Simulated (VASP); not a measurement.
# LaZn2 (Imma) in VASP: single point with r2SCAN

Aim: the single point of LaZn2 with r2SCAN.

Everything below comes from runs of VASP 6.6.1. Logs are shortened: lines on timing, memory, paths and dates and some standing lists are left out, and cuts for length are marked.

## 1. The cell of the first run

Symmetry: Imma, No. 74, orthorhombic system. The conventional cell has a = 4.674 Å, b = 7.616 Å, c = 7.457 Å, α = 90.00°, β = 90.00°, γ = 90.00°. La (site symmetry mm2) has 12 Zn at 3.14 to 3.46 Å and 4 La at 3.86 Å within 4.1 Å. Zn (site symmetry m) has 4 Zn at 2.62 to 2.84 Å and 6 La at 3.14 to 3.46 Å within 3.5 Å.

## 2. Single point, r2SCAN

Contents of POSCAR:

```
LaZn2
1.0
   -2.3372168459      3.8079219226      3.7285782928
    2.3372168459     -3.8079219226      3.7285782928
    2.3372168459      3.8079219226     -3.7285782928
La Zn
2 4
Direct
    0.7936605646      0.5436605646      0.2500000000
    0.2063394354      0.4563394354      0.7500000000
    0.2269773476      0.1633997739      0.0635775737
    0.5998222001      0.1633997739      0.4364224263
    0.7730226524      0.8366002261      0.9364224263
    0.4001777999      0.8366002261      0.5635775737
```

Contents of INCAR.step1:

```
SYSTEM = LaZn2
PREC     = Accurate       ! precision mode
ENCUT    = 520            ! plane-wave cutoff, eV
ISMEAR   = -1             ! smearing method
SIGMA    = 0.1            ! smearing width, eV
LREAL    = .False.        ! projectors in reciprocal space
LASPH    = .True.         ! aspherical terms in the spheres
NELM     = 80             ! most SCF steps
NBANDS   = 44             ! bands
GGA      = PE             ! functional
ALGO     = Normal         ! electronic algorithm
EDIFF    = 1E-4           ! SCF threshold, eV
LWAVE    = .True.         ! write WAVECAR
LCHARG   = .False.        ! write CHGCAR
```

Contents of INCAR.step2:

```
SYSTEM = LaZn2
PREC     = Accurate       ! precision mode
ENCUT    = 520            ! plane-wave cutoff, eV
EDIFF    = 1E-6           ! SCF threshold, eV
ISMEAR   = -1             ! smearing method
SIGMA    = 0.1            ! smearing width, eV
LREAL    = .False.        ! projectors in reciprocal space
LASPH    = .True.         ! aspherical terms in the spheres
NELM     = 80             ! most SCF steps
ALGO     = Normal         ! electronic algorithm
ISIF     = 2              ! what is computed and relaxed
LWAVE    = .False.        ! write WAVECAR
LCHARG   = .False.        ! write CHGCAR
METAGGA  = R2SCAN         ! meta-GGA
LMIXTAU  = .True.       
NBANDS   = 44             ! bands
ISTART   = 1
```

Contents of KPOINTS:

```
Automatic mesh
0
Gamma
  6 6 6
  0 0 0
```

Potentials or basis: VASP PAW PBE potentials, release 64 (La, Zn).

The run is started by

```console
> cat potpaw_PBE.64/La/POTCAR potpaw_PBE.64/Zn/POTCAR > POTCAR
> cp INCAR.step1 INCAR
> mpirun -np 1 vasp_std > vasp.out
> cp INCAR.step2 INCAR
> mpirun -np 1 vasp_std > vasp.out
```

OUTCAR:

```text
SYSTEM = LaZn2
   PREC = Accurate
   ENCUT = 520
   EDIFF = 1E-6
   ISMEAR = -1
   LREAL = .False.
   LASPH = .True.
   NELM = 80
   ISIF = 2
   METAGGA = R2SCAN
   ISTART = 1

 ion  position               nearest neighbor table
   1  0.794  0.544  0.250-   6 3.14   6 3.14   5 3.14   5 3.14   3 3.17   4 3.17   5 3.24   6 3.24

   2  0.206  0.456  0.750-   4 3.14   4 3.14   3 3.14   3 3.14   5 3.17   6 3.17   3 3.24   4 3.24

   3  0.227  0.163  0.064-   5 2.62   6 2.67   6 2.67   4 2.84   2 3.14   2 3.14   1 3.17   2 3.24

   4  0.600  0.163  0.436-   6 2.62   5 2.67   5 2.67   3 2.84   2 3.14   2 3.14   1 3.17   2 3.24

   5  0.773  0.837  0.936-   3 2.62   4 2.67   4 2.67   6 2.84   1 3.14   1 3.14   2 3.17   1 3.24

   6  0.400  0.837  0.564-   4 2.62   3 2.67   3 2.67   5 2.84   1 3.14   1 3.14   2 3.17   1 3.24

  LATTYP: Found a body centered orthorhombic cell.
 ALAT       =     4.6744336918
 B/A-ratio  =     1.5953069564
 C/A-ratio  =     1.6292548675

  Lattice vectors:

 A1 = (   2.3372168459,  -3.8079219226,  -3.7285782928)
 A2 = (  -2.3372168459,  -3.8079219226,   3.7285782928)
 A3 = (  -2.3372168459,   3.8079219226,  -3.7285782928)

Analysis of symmetry for initial positions (statically):
=====================================================================
 Subroutine PRICEL returns:
 Original cell was already a primitive cell.

 Routine SETGRP: Setting up the symmetry group for a
 body centered orthorhombic supercell.

 Subroutine GETGRP returns: Found  8 space group operations
 (whereof  4 operations were pure point group operations)
 out of a pool of  8 trial point group operations.

The static configuration has the point symmetry C_2h.
 The point group associated with its full space group is D_2h.

Analysis of symmetry for dynamics (positions and initial velocities):
=====================================================================
 Subroutine PRICEL returns:
 Original cell was already a primitive cell.

 Routine SETGRP: Setting up the symmetry group for a
 body centered orthorhombic supercell.

 Subroutine GETGRP returns: Found  8 space group operations
 (whereof  4 operations were pure point group operations)
 out of a pool of  8 trial point group operations.

The dynamic configuration has the point symmetry C_2h.
 The point group associated with its full space group is D_2h.

 Subroutine INISYM returns: Found  8 space group operations
[... 106 lines left out ...]
   LREAL  =      F    real-space projection
   EDIFFG = 0.1E-04   stopping-criterion for IOM
   NSW    =      0    number of steps for IOM
   IBRION =     -1    ionic relax: 0-MD 1-quasi-New 2-CG
   NFREE  =      0    steps in history (QN), initial steepest desc. (CG)
   ISIF   =      2    stress and relaxation
   ISYM   =      2    0-nonsym 1-usesym 2-fastsym
   POTIM  = 0.5000    time-step for ionic-motion
   TEBEG  =    0.0;   TEEND  =   0.0 temperature during run
   PSTRESS=    0.0 pullay stress
   NELECT =      70.0000    total number of electrons
   NUPDOWN=      -1.0000    fix difference up-down
   EMIN   =  10.00;   EMAX   =-10.00  energy-range for DOS
   EFERMI =   0.00;   METHOD = LEGACY
   ISMEAR =    -1;   SIGMA  =   0.10  broadening in eV -4-tet -1-fermi 0-gaus
   EFERMI_NEDOS =   21; number of points for ismear=-14 and -15
   IALGO  =     38    algorithm
   IMIX   =      4    mixing-type and parameters
     AMIX     =   0.40;   BMIX     =  1.00
     AMIX_MAG =   1.60;   BMIX_MAG =  1.00
  volume/ion in A,a.u.               =      22.12       149.29
  Fermi-wavevector in a.u.,A,eV,Ry     =   1.322647  2.499441 23.801979  1.749396
  Thomas-Fermi vector in A             =   2.452313
   LORBIT       =      0    0 simple, 1 ext, 2 COOP (PROOUT), +10 PAW based schemes
   METAGGA = R2SCAN    functional components
   LHFCALC =     F    Hartree Fock is set to
   AEXX    =    0.0000 exact exchange contribution
   IVDW    =     0    specifies the selected vdW correction
   LEPSILON=     F    determine dielectric tensor
   LRPA    =     F    only Hartree local field effects (RPA)
 non-spin polarized calculation
  energy-cutoff  :      520.00
  volume of cell :      132.74
 maximum number of plane-waves:      3591
 NGX is ok and might be reduce to    48
   NGX = 21   NGY = 21   NGZ = 21

 number of electron      69.9999990 magnetization

 Free energy of the ion-electron system (eV)
  ---------------------------------------------------
  ext. energy  EPLUGINS =         0.00000000
  ---------------------------------------------------
  free energy    TOTEN  =       -97.60107331 eV

  energy without entropy =      -97.45734700  energy(sigma->0) =      -97.52921016

 E-fermi :   5.5541     XC(G=0): -11.3492

 val. band max:        5.5340301792   @ k =   0.5000   0.5000   0.0000
 cond. band min:       5.5544364764   @ k =  -0.3333  -0.3333   0.3333
 fundamental gap:      0.0204062972
 Fermi energy:         5.5541489253

 k-point     1 :       0.0000    0.0000    0.0000
  band No.  band energies     occupation
      1     -28.3706      2.00000
      2     -28.2696      2.00000
      3     -11.9130      2.00000
      4     -11.9081      2.00000
      5     -11.6394      2.00000
      6     -11.5796      2.00000
[... 1117 lines left out ...]
     43       7.9540      0.00000
     44       7.9998      0.00000

 [... further k-points ...]

------------------------ aborting loop because EDIFF is reached ----------------------------------------

  FORCE on cell =-STRESS in cart. coord.  units (eV):
  Direction    XX          YY          ZZ          XY          YZ          ZX
  --------------------------------------------------------------------------------------
  -------------------------------------------------------------------------------------
  Total        0.1148276      0.0659174      0.0824322      0.0000000     -0.0000000      0.0000000
  in kB        1.3860106      0.7956466      0.9949866      0.0000000     -0.0000000      0.0000000
  external PRESSURE =       1.0588813 kB  Pullay stress =       0.0000000 kB

 VOLUME and BASIS-vectors are now :
 -----------------------------------------------------------------------------
  energy-cutoff  :      520.00
  volume of cell :      132.74
      direct lattice vectors                 reciprocal lattice vectors
    -2.337216846  3.807921923  3.728578293     0.000000000  0.131305213  0.134099370
     2.337216846 -3.807921923  3.728578293     0.213929658  0.000000000  0.134099370
     2.337216846  3.807921923 -3.728578293     0.213929658  0.131305213  0.000000000

 POSITION                                       TOTAL-FORCE (eV/Angst)
 -----------------------------------------------------------------------------------
      0.00000      1.90396      4.05416         0.000000      0.000000      0.001500
      2.33722      1.90396     -0.32558         0.000000      0.000000     -0.001500
      0.00000      0.48420      1.21850         0.000000     -0.004116      0.011872
      0.00000      3.32373      1.21850         0.000000      0.004116      0.011872
      2.33722      3.32373      2.51008        -0.000000      0.004116     -0.011872
      2.33722      0.48420      2.51008        -0.000000     -0.004116     -0.011872
 -----------------------------------------------------------------------------------
    total drift:                                0.000000      0.000000     -0.000000

  FREE ENERGIE OF THE ION-ELECTRON SYSTEM (eV)
  ---------------------------------------------------
  free  energy   TOTEN  =       -97.6010733132 eV

  energy  without entropy=      -97.4573470004  energy(sigma->0) =      -97.52921016
```

OUTCAR.step1:

```text
SYSTEM = LaZn2
   PREC = Accurate
   ENCUT = 520
   ISMEAR = -1
   LREAL = .False.
   LASPH = .True.
[... 1373 lines left out ...]
      0.00000      3.32373      1.21850        -0.000000      0.033854      0.010066
      2.33722      3.32373      2.51008        -0.000000      0.033854     -0.010066
      2.33722      0.48420      2.51008        -0.000000     -0.033854     -0.010066
 -----------------------------------------------------------------------------------
    total drift:                                0.000000      0.000000     -0.000000

  FREE ENERGIE OF THE ION-ELECTRON SYSTEM (eV)
  ---------------------------------------------------
  free  energy   TOTEN  =       -16.5242351534 eV

  energy  without entropy=      -16.3696521786  energy(sigma->0) =      -16.44694367
```

OSZICAR.step1:

```text
N       E                     dE             d eps       ncg     rms          rms(c)
DAV:   1     0.637662914707E+03    0.63766E+03   -0.28684E+04  4072   0.253E+03
DAV:   2     0.133247427522E+03   -0.50442E+03   -0.47312E+03  4488   0.425E+02
DAV:   3    -0.309686450760E+01   -0.13634E+03   -0.13337E+03  5304   0.232E+02
DAV:   4    -0.163454667980E+02   -0.13249E+02   -0.12664E+02  6828   0.676E+01
DAV:   5    -0.175072002332E+02   -0.11617E+01   -0.11425E+01  7800   0.162E+01    0.687E+00
DAV:   6    -0.164936389098E+02    0.10136E+01   -0.10462E+01  5816   0.348E+01    0.484E+00
DAV:   7    -0.165313268216E+02   -0.37688E-01   -0.16877E+00  6888   0.125E+01    0.210E+00
DAV:   8    -0.165238856090E+02    0.74412E-02   -0.15000E-01  7544   0.268E+00    0.807E-01
DAV:   9    -0.165240709432E+02   -0.18533E-03   -0.16891E-02  5936   0.960E-01    0.180E-01
DAV:  10    -0.165241873558E+02   -0.11641E-03   -0.34600E-03  7352   0.444E-01    0.790E-02
DAV:  11    -0.165242351534E+02   -0.47798E-04   -0.33692E-04  4720   0.132E-01
   1 F= -.16524235E+02 E0= -.16446944E+02  d E =-.154583E+00
```

Wall time 26 min (1 thread of Intel Xeon Platinum 8559C (Emerald Rapids), shared host); peak memory 0.52 GiB.

Results:

```yaml
Free_energy: -97.6011 eV
Pressure: 0.1 GPa
Largest_force: 0.013 eV/Å
Band_gap_on_the_k_mesh: zero (bands 35 and 36 overlap by 1.59 eV)
```

Forces in eV/Å, atoms in the order of the input:
```
La   0.000  0.000  0.002
La   0.000  0.000 -0.002
Zn   0.000 -0.004  0.012
Zn   0.000  0.004  0.012
Zn   0.000  0.004 -0.012
Zn   0.000 -0.004 -0.012
```

Caveat: the PAW data sets were made with another functional, which shifts forces and pressure a little; spin-orbit coupling is left out, which moves the levels of the heavy elements.

The gap in the log of VASP goes by the Fermi energy; the results here count the filled bands.